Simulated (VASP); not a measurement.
# BIr (P-6m2) in VASP: notebook, part 2 of 2

VASP 6.6.1.

## (5) Relaxation of cell and atoms, PBEsol, target pressure 60 GPa, at which the enthalpy is minimised

This run uses another cell than the first one, of 9.24 Å³/atom, 0.869 times its volume.

INCAR

```
SYSTEM = BIr
ALGO     = Normal         ! electronic algorithm
EDIFF    = 1E-7           ! SCF threshold, eV
EDIFFG   = -0.008         ! ionic threshold
ENCUT    = 600            ! plane-wave cutoff, eV
GGA      = PS             ! functional
IBRION   = 2              ! ionic algorithm
ISIF     = 3              ! what is computed and relaxed
ISMEAR   = 0              ! smearing method
LASPH    = .TRUE.         ! aspherical terms in the spheres
LCHARG   = .FALSE.        ! write CHGCAR
LREAL    = .FALSE.        ! projectors in reciprocal space
LWAVE    = .FALSE.        ! write WAVECAR
NELM     = 100            ! most SCF steps
NSW      = 70             ! ionic steps
PREC     = Accurate       ! precision mode
PSTRESS  = 600.0        
SIGMA    = 0.1            ! smearing width, eV
```

KPOINTS

```
k-points
0
G
  18 18 16
  0 0 0
```

POSCAR

```
BIr
1.0
    2.8664971324      0.0000000000      0.0000000000
   -1.4332485662      2.4824593366      0.0000000000
    0.0000000000      0.0000000000      2.5973973333
B Ir
1 1
Direct
    0.3333333333      0.6666666667      0.5000000000
    0.0000000000      0.0000000000      0.0000000000
```

Potentials or basis: VASP PAW PBE potentials, release 64 (B, Ir).

Started as:

```sh
$ cat potpaw_PBE.64/B/POTCAR potpaw_PBE.64/Ir/POTCAR > POTCAR
$ mpirun -np 1 vasp_std > vasp.out
```

OUTCAR:

```text
SYSTEM = BIr
   EDIFF = 1E-7
   EDIFFG = -0.008
   ENCUT = 600
   GGA = PS
   IBRION = 2
   ISIF = 3
   ISMEAR = 0
   LASPH = .TRUE.
   LREAL = .FALSE.
   NELM = 100
   NSW = 70
   PREC = Accurate
   PSTRESS = 600.0

 ion  position               nearest neighbor table
   1  0.333  0.667  0.500-   2 2.10   2 2.10   2 2.10   2 2.10   2 2.10   2 2.10
   2  0.000  0.000  0.000-   1 2.10   1 2.10   1 2.10   1 2.10   1 2.10   1 2.10

  LATTYP: Found a hexagonal cell.
 ALAT       =     2.8664971324
 C/A-ratio  =     0.9061224252

  Lattice vectors:

 A1 = (   2.8664971324,   0.0000000000,   0.0000000000)
 A2 = (  -1.4332485662,   2.4824593366,   0.0000000000)
 A3 = (   0.0000000000,   0.0000000000,   2.5973973333)

Analysis of symmetry for initial positions (statically):
=====================================================================
 Subroutine PRICEL returns:
 Original cell was already a primitive cell.

 Routine SETGRP: Setting up the symmetry group for a
 hexagonal supercell.

 Subroutine GETGRP returns: Found 12 space group operations
 (whereof 12 operations were pure point group operations)
 out of a pool of 24 trial point group operations.

The static configuration has the point symmetry D_3h.

Analysis of symmetry for dynamics (positions and initial velocities):
=====================================================================
 Subroutine PRICEL returns:
 Original cell was already a primitive cell.

 Routine SETGRP: Setting up the symmetry group for a
 hexagonal supercell.

 Subroutine GETGRP returns: Found 12 space group operations
 (whereof 12 operations were pure point group operations)
 out of a pool of 24 trial point group operations.

The dynamic configuration has the point symmetry D_3h.

 Subroutine INISYM returns: Found 12 space group operations
 (whereof 12 operations are pure point group operations),
 and found     1 'primitive' translations

----------------------------------------------------------------------------------------

                                     Primitive cell

  volume of cell :      18.4830

  direct lattice vectors                    reciprocal lattice vectors
     2.866497132  0.000000000  0.000000000     0.348857841  0.201413168  0.000000000
    -1.433248566  2.482459337  0.000000000     0.000000000  0.402826336  0.000000000
     0.000000000  0.000000000  2.597397333     0.000000000  0.000000000  0.385000780

  length of vectors
     2.866497132  2.866497132  2.597397333     0.402826336  0.402826336  0.385000780

  position of ions in fractional coordinates (direct lattice)
     0.333333333  0.666666667  0.500000000
     0.000000000  0.000000000  0.000000000

  ion indices of the primitive-cell ions
   primitive index   ion index
                 1           1
                 2           2

----------------------------------------------------------------------------------------

 KPOINTS: k-points

Automatic generation of k-mesh.
 Grid dimensions read from file:
 generate k-points for:   18   18   16

 Generating k-lattice:

[... 42 lines left out ...]
 [... further k-points ...]
   k-points           NKPTS =    333   k-points in BZ     NKDIM =    333   number of bands    NBANDS=     10
   number of dos      NEDOS =    301   number of ions     NIONS =      2
   total plane-waves  NPLWV =  13824
   dimension x,y,z NGX =    24 NGY =   24 NGZ =   24
   dimension x,y,z NGXF=    48 NGYF=   48 NGZF=   48
   ions per type =               1   1
   NGX,Y,Z   is equivalent  to a cutoff of  13.92, 13.92, 15.36 a.u.
   NGXF,Y,Z  is equivalent  to a cutoff of  27.84, 27.84, 30.72 a.u.
 SYSTEM =  BIr
   PREC   = accura    normal or accurate (medium, high low for compatibility)
   ISTART =      0    job   : 0-new  1-cont  2-samecut
   ICHARG =      2    charge: 1-file 2-atom 10-const
   ISPIN  =      1    spin polarized calculation?
   LNONCOLLINEAR =      F non collinear calculations
   LSORBIT =      F    spin-orbit coupling
   LASPH  =      T    aspherical Exc in radial PAW
   ENCUT  =  600.0 eV  44.10 Ry    6.64 a.u.   5.73  5.73  5.19*2*pi/ulx,y,z
   NELM   =    100;   NELMIN=  2; NELMDL= -5     # of ELM steps
   EDIFF  = 0.1E-06   stopping-criterion for ELM
   LREAL  =      F    real-space projection
   EDIFFG = -.8E-02   stopping-criterion for IOM
   NSW    =     70    number of steps for IOM
   IBRION =      2    ionic relax: 0-MD 1-quasi-New 2-CG
   NFREE  =      1    steps in history (QN), initial steepest desc. (CG)
   ISIF   =      3    stress and relaxation
   ISYM   =      2    0-nonsym 1-usesym 2-fastsym
   POTIM  = 0.5000    time-step for ionic-motion
   TEBEG  =    0.0;   TEEND  =   0.0 temperature during run
   PSTRESS=  600.0 pullay stress
   NELECT =      12.0000    total number of electrons
   NUPDOWN=      -1.0000    fix difference up-down
   EMIN   =  10.00;   EMAX   =-10.00  energy-range for DOS
   EFERMI =   0.00;   METHOD = LEGACY
   ISMEAR =     0;   SIGMA  =   0.10  broadening in eV -4-tet -1-fermi 0-gaus
   EFERMI_NEDOS =   21; number of points for ismear=-14 and -15
   IALGO  =     38    algorithm
   IMIX   =      4    mixing-type and parameters
     AMIX     =   0.40;   BMIX     =  1.00
     AMIX_MAG =   1.60;   BMIX_MAG =  1.00
  volume/ion in A,a.u.               =       9.24        62.36
  Fermi-wavevector in a.u.,A,eV,Ry     =   1.417570  2.678819 27.340978  2.009505
  Thomas-Fermi vector in A             =   2.538786
   LORBIT       =      0    0 simple, 1 ext, 2 COOP (PROOUT), +10 PAW based schemes
   GGA     = PS    functional components
   LHFCALC =     F    Hartree Fock is set to
   AEXX    =    0.0000 exact exchange contribution
   IVDW    =     0    specifies the selected vdW correction
   LEPSILON=     F    determine dielectric tensor
   LRPA    =     F    only Hartree local field effects (RPA)
 conjugate gradient relaxation of ions
 non-spin polarized calculation
 Gauss-broadening in eV      SIGMA  =   0.10
  energy-cutoff  :      600.00
  volume of cell :       18.48
 maximum number of plane-waves:       630
 NGX is ok and might be reduce to    24
   NGX = 11   NGY = 11   NGZ = 11

--------------------------------------- Ionic step        1  -------------------------------------------

 number of electron      12.0000000 magnetization

 Free energy of the ion-electron system (eV)
  ---------------------------------------------------
  ext. energy  EPLUGINS =         0.00000000
  ---------------------------------------------------
  free energy    TOTEN  =       -16.76586450 eV

  energy without entropy =      -16.76147429  energy(sigma->0) =      -16.76366939

------------------------ aborting loop because EDIFF is reached ----------------------------------------

  FORCE on cell =-STRESS in cart. coord.  units (eV):
  Direction    XX          YY          ZZ          XY          YZ          ZX
  --------------------------------------------------------------------------------------
  -------------------------------------------------------------------------------------
  Total        7.3578042      7.3578042      8.2634793      0.0000000      0.0000000      0.0000000
  in kB      637.8033038    637.8033038    716.3107710      0.0000000      0.0000000      0.0000000
  external PRESSURE =      63.9724595 kB  Pullay stress =     600.0000000 kB
[... 177 lines left out ...]
--------------------------------------- Ionic step        6  -------------------------------------------

 number of electron      12.0000000 magnetization

 Free energy of the ion-electron system (eV)
  ---------------------------------------------------
  ext. energy  EPLUGINS =         0.00000000
  ---------------------------------------------------
  free energy    TOTEN  =       -16.83600698 eV

  energy without entropy =      -16.83095154  energy(sigma->0) =      -16.83347926

 E-fermi :  11.7257     XC(G=0): -14.0629

 val. band max:       11.7242229888   @ k =   0.2778   0.2778   0.5000
 cond. band min:      11.7393568520   @ k =   0.2778   0.2778   0.3750
 fundamental gap:      0.0151338633
 Fermi energy:        11.7257017644

 k-point     1 :       0.0000    0.0000    0.0000
  band No.  band energies     occupation
      1      -3.4112      2.00000
      2       3.6684      2.00000
      3       5.4363      2.00000
      4       5.4363      2.00000
      5      10.2021      2.00000
      6      10.2021      2.00000
      7      13.6517      0.00000
      8      17.8105      0.00000
      9      17.8105      0.00000
     10      20.2490      0.00000
[... 287 lines left out ...]
 k-point    24 :       0.3889    0.1111    0.0000
  band No.  band energies     occupation
      1       0.3288      2.00000
      2       2.8679      2.00000
      3       4.9612      2.00000
      4       6.5899      2.00000
      5       9.3816      2.00000
      6       9.5451      2.00000
      7      11.8153      0.20530
      8      13.0862      0.00000
      9      19.4389      0.00000
     10      23.7529      0.00000

 [... further k-points ...]
[... 5 lines left out ...]
  --------------------------------------------------------------------------------------
  -------------------------------------------------------------------------------------
  Total        6.9940943      6.9940943      6.9932139      0.0000000      0.0000000      0.0000000
  in kB      600.7394159    600.7394159    600.6637952      0.0000000      0.0000000      0.0000000
  external PRESSURE =       0.7142090 kB  Pullay stress =     600.0000000 kB
[... 21 lines left out ...]
  energy  without entropy=      -16.8309515405  energy(sigma->0) =      -16.83347926

  enthalpy is  TOTEN    =        -9.8505212763 eV   P V=        6.9854857084

 reached required accuracy - stopping structural energy minimisation
```

Wall time 2.5 min (1 thread of Intel Xeon Platinum 8488C (Sapphire Rapids), shared host); peak memory 0.24 GiB.

Results:

| Quantity | Value |
| --- | --- |
| Free energy | -16.8360 eV |
| Relaxed volume | 9.33 Å³/atom |
| Relaxed cell | a = 2.866 Å, b = 2.866 Å, c = 2.623 Å, α = 90.00°, β = 90.00°, γ = 120.00° |
| Space group after relaxing (to 0.05 Å) | P-6m2 (No. 187) |
| Energy change on relaxing (the enthalpy is what falls) | -35.1 meV/atom |
| Ionic steps | 6 |
| Pressure after relaxing | 60.1 GPa |
| Band gap on the k mesh | none (metal or under the smearing width) |

Step by step:
| step | energy change (eV) | largest force (eV/Å) | pressure (GPa) | volume (Å³) |
| --- | --- | --- | --- | --- |
| 1 | 0.0000 | 0.0000 | 66.40 | 18.48 |
| 2 | -0.3114 | 0.0000 | 35.73 | 19.48 |
| 3 | -0.0874 | 0.0000 | 58.96 | 18.70 |
| 4 | -0.0854 | 0.0000 | 59.12 | 18.70 |
| 5 | -0.0602 | 0.0000 | 60.65 | 18.63 |
| 6 | -0.0701 | 0.0000 | 60.07 | 18.65 |

Final structure:
```
B Ir
1.0
     2.86565    0.00000    0.00000
    -1.43283    2.48173    0.00000
     0.00000    0.00000    2.62288
B Ir
1 1
Direct
  0.33333 0.66667 0.50000
  0.00000 0.00000 0.00000
```

Levels at points of the mesh, in eV from the Fermi level:
| k point | band 2 | band 3 | band 4 | band 5 | band 6 | band 7 | band 8 | band 9 | band 10 |
| --- | --- | --- | --- | --- | --- | --- | --- | --- | --- |
| (0.00, 0.00, 0.00) | -8.06 | -6.29 | -6.29 | -1.52 | -1.52 | 1.93 | 6.08 | 6.08 | 8.52 |
| (0.50, 0.00, 0.00) | -8.81 | -6.77 | -5.26 | -2.09 | -1.90 | 0.67 | 0.81 | 7.41 | 11.51 |
| (0.00, 0.00, 0.50) | -8.98 | -5.45 | -5.45 | -4.45 | -4.45 | 1.36 | 4.57 | 4.57 | 9.96 |
| (0.50, 0.00, 0.50) | -8.75 | -7.22 | -4.27 | -1.69 | -0.71 | 0.41 | 6.75 | 7.11 | 9.07 |

Caveat: the cell is relaxed towards a set pressure, so the enthalpy falls and the energy may rise; the PAW data sets were made with another functional, which shifts forces and pressure a little.

## (6) Summary

| task | cell | k mesh | cutoff (eV) | target pressure | gap on the mesh (eV) | pressure (GPa) |
| --- | --- | --- | --- | --- | --- | --- |
| single point | P-6m2, 10.64 Å³/atom | 15 × 15 × 16 | 520 | - | none | 1.4 |
| relaxation of cell and atoms | relaxed | 15 × 15 × 16 | 600 | - | none | 0.1 |
| single point | P-6m2, 9.28 Å³/atom | 18 × 18 × 16 | 520 | - | none | 63.3 |
| relaxation of cell and atoms | relaxed to 60 GPa | 18 × 18 × 16 | 600 | 60 GPa | none | 60.1 |

Alike in all rows: level PBEsol; potentials or basis VASP PAW PBE potentials, release 64 (B, Ir); no spin polarisation; smearing gaussian 0.1 eV.

Caveats: the PAW data sets were made with another functional, which shifts forces and pressure a little; the pressure on the cell as given is tens of GPa (some runs); the cell is relaxed towards a set pressure, so the enthalpy falls and the energy may rise (some runs).

Absolute energies hang on the potentials; compare differences alone.
